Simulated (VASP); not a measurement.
# CuI: convergence, relaxation of the atoms

CuI, P1 (no. 1), 4 atoms in the cell. PBE; PAW potentials I, Cu (PBE set). VASP 6.6.1.

Wanted: energy within 2 meV/atom; shortest distances from each atom, periodic images included within 0.005 Å.

What the run is for: geometry; Accuracy asked: standard.

POSCAR:
```
CuI
1.0
    4.0901961900      0.0000000000      0.0000000000
    0.0000000000      4.0901961900      0.0000000000
    0.0000000000      0.0000000000      6.5514580400
I Cu
2 2
Direct
    0.0115280000      0.4993250000      0.7591220000
    0.4809290000     -0.0056990000      0.2552630000
    0.0125220000     -0.0012590000     -0.0153950000
    0.4998480000      0.5248380000     -0.0014880000
```

The series start from Plane-wave cutoff (eV): 380; k-point mesh: 4 × 4 × 2; Ionic threshold (EDIFFG): -0.01; Electronic threshold (eV): 1e-6; Precision mode (PREC): Accurate; Relaxation algorithm: IBRION=2; Electronic steps between moves: NELMIN=4 ALGO=Normal. Each series keeps the choices made before it, and each single choice may use up half of a tolerance.

## Plane-wave cutoff (eV)

| Plane-wave cutoff (eV) | Energy less reference (meV/atom) | Shortest distances from each atom, periodic images included, largest deviation (Å) | SCF iterations | Time (s) |
|---|---|---|---|---|
| 270 | 13.8 | 0.0044 | 79 | 32 |
| 300 | -0.1 | 0.0011 | 73 | 33 |
| 340 | -2.0 | 0.0004 | 78 | 51 |
| 380 | -0.6 | 0.0005 | 78 | 52 |
| 470 | 0.3 | 0.0005 | 78 | 83 |
| 590 (reference) | 0.0 | 0.0000 | 72 | 72 |

Chosen: 380, the loosest value from which every tighter one stays within half of the tolerance.

## k-point mesh

| k-point mesh | Energy less reference (meV/atom) | Shortest distances from each atom, periodic images included, largest deviation (Å) | SCF iterations | Time (s) |
|---|---|---|---|---|
| 2 × 2 × 1 | 149.4 | 0.0202 | 91 | 21 |
| 3 × 3 × 2 | 35.2 | 0.0054 | 79 | 35 |
| 4 × 4 × 2 | 7.5 | 0.0020 | 78 | 52 |
| 5 × 5 × 3 | 1.4 | 0.0012 | 78 | 74 |
| 6 × 6 × 4 (reference) | 0.0 | 0.0000 | 73 | 139 |

Chosen: 6 × 6 × 4; the next looser run is off by more than half of the tolerance, so convergence isn't shown beyond this value.

## Ionic threshold (EDIFFG)

| Ionic threshold (EDIFFG) | Energy less reference (meV/atom) | Shortest distances from each atom, periodic images included, largest deviation (Å) | Time (s) |
|---|---|---|---|
| -0.1 | 0.4 | 0.0261 | 96 |
| -0.05 | 0.2 | 0.0165 | 103 |
| -0.02 | 0.0 | 0.0073 | 125 |
| -0.01 | 0.0 | 0.0073 | 139 |
| -0.005 | 0.0 | 0.0057 | 140 |
| -0.002 (reference) | 0.0 | 0.0000 | 296 |

Chosen: -0.002; the next looser run is off by more than half of the tolerance, so convergence isn't shown beyond this value.

## Electronic threshold (eV)

| Electronic threshold (eV) | Energy less reference (meV/atom) | Shortest distances from each atom, periodic images included, largest deviation (Å) | Time (s) |
|---|---|---|---|
| 0.0001 | 0.0 | 0.0050 | 246 |
| 1e-5 | 0.0 | 0.0037 | 230 |
| 1e-6 | 0.0 | 0.0012 | 296 |
| 1e-7 (reference) | 0.0 | 0.0000 | 438 |

Chosen: 1e-6.

## Precision mode (PREC)

| Precision mode (PREC) | Energy less reference (meV/atom) | Shortest distances from each atom, periodic images included, largest deviation (Å) | Time (s) |
|---|---|---|---|
| Normal | -0.2 | 0.0058 | 151 |
| Accurate (reference) | 0.0 | 0.0000 | 296 |

Chosen: Accurate; the one before it in the list is off by more than half of the tolerance.

## Relaxation algorithm

| Relaxation algorithm | Energy less reference (meV/atom) | Shortest distances from each atom, periodic images included, largest deviation (Å) | Time (s) |
|---|---|---|---|
| IBRION=2 | 0.0 | 0.0000 | 296 |
| IBRION=2 POTIM=0.2 | 0.0 | 0.0010 | 314 |
| IBRION=2 POTIM=0.8 | 0.0 | 0.0008 | 268 |
| IBRION=1 | 0.0 | 0.0055 | 460 |
| IBRION=1 POTIM=0.2 | 0.0 | 0.0039 | 257 |
| IBRION=1 POTIM=0.3 NFREE=9 | 0.0 | 0.0019 | 530 |
| IBRION=3 POTIM=0.2 SMASS=0.4 | 0.0 | 0.0038 | 331 |
| IBRION=3 POTIM=0.3 | 0.0 | 0.0029 | 219 |

Chosen: IBRION=2; no other choice that stays within half of the tolerance saves 30 % of the time.

## Electronic steps between moves

| Electronic steps between moves | Energy less reference (meV/atom) | Shortest distances from each atom, periodic images included, largest deviation (Å) | Time (s) |
|---|---|---|---|
| NELMIN=4 ALGO=Normal | 0.0 | 0.0000 | 296 |
| ALGO=Normal | 0.0 | 0.0009 | 295 |
| NELMIN=4 MAXMIX=40 ALGO=Normal | 0.0 | 0.0006 | 286 |
| NELMIN=4 ALGO=Fast | 0.0 | 0.0048 | 190 |
| NELMIN=4 MAXMIX=40 ALGO=Fast | 0.0 | 0.0044 | 219 |

Chosen: NELMIN=4 ALGO=Normal.

## All choices together

| Input | Energy less reference (meV/atom) | Shortest distances from each atom, periodic images included, largest deviation (Å) | Time (s) |
|---|---|---|---|
| the program's defaults (naive) | 8.6 | 0.0055 | 9.2 |
| chosen settings | -0.5 | 0.0026 | 296 |
| reference settings throughout | 0.0 | 0.0000 | 589 |

The chosen settings stay within the tolerance of the reference run, but the reference itself isn't shown to be converged in: k-point mesh, Ionic threshold (EDIFFG).

## The input

INCAR:
```
  GGA = PE
  ISMEAR = 0
  SIGMA = 0.03
  LWAVE = False
  LCHARG = False
  ISIF = 2
  NSW = 120
  PREC = Accurate
  LASPH = True
  LREAL = False
  ALGO = Normal
  EDIFF = 1E-6
  NELM = 120
  GGA_COMPAT = False
  IBRION = 2
  EDIFFG = -0.002
  NELMIN = 4
  ENCUT = 380
  EFERMI = MIDGAP
  KPAR = 4
```

KPOINTS:
```
Automatic mesh
0
Gamma
  6 6 4
  0 0 0
```

Commands:
```
cat potpaw_PBE.64/I/POTCAR potpaw_PBE.64/Cu/POTCAR > POTCAR
mpirun -np 4 vasp_std > vasp.out
```

The chosen input took VASP 6.6.1 296 s on 4 cores (Intel Xeon Platinum 8488C (Sapphire Rapids)), a shared host.

## An input that fails: too few ionic steps

It ends without the result that was asked for.

Changes against the starting input:
```
- NSW = 120
- NELM = 120
+ NSW = 3
+ NELM = 95
```
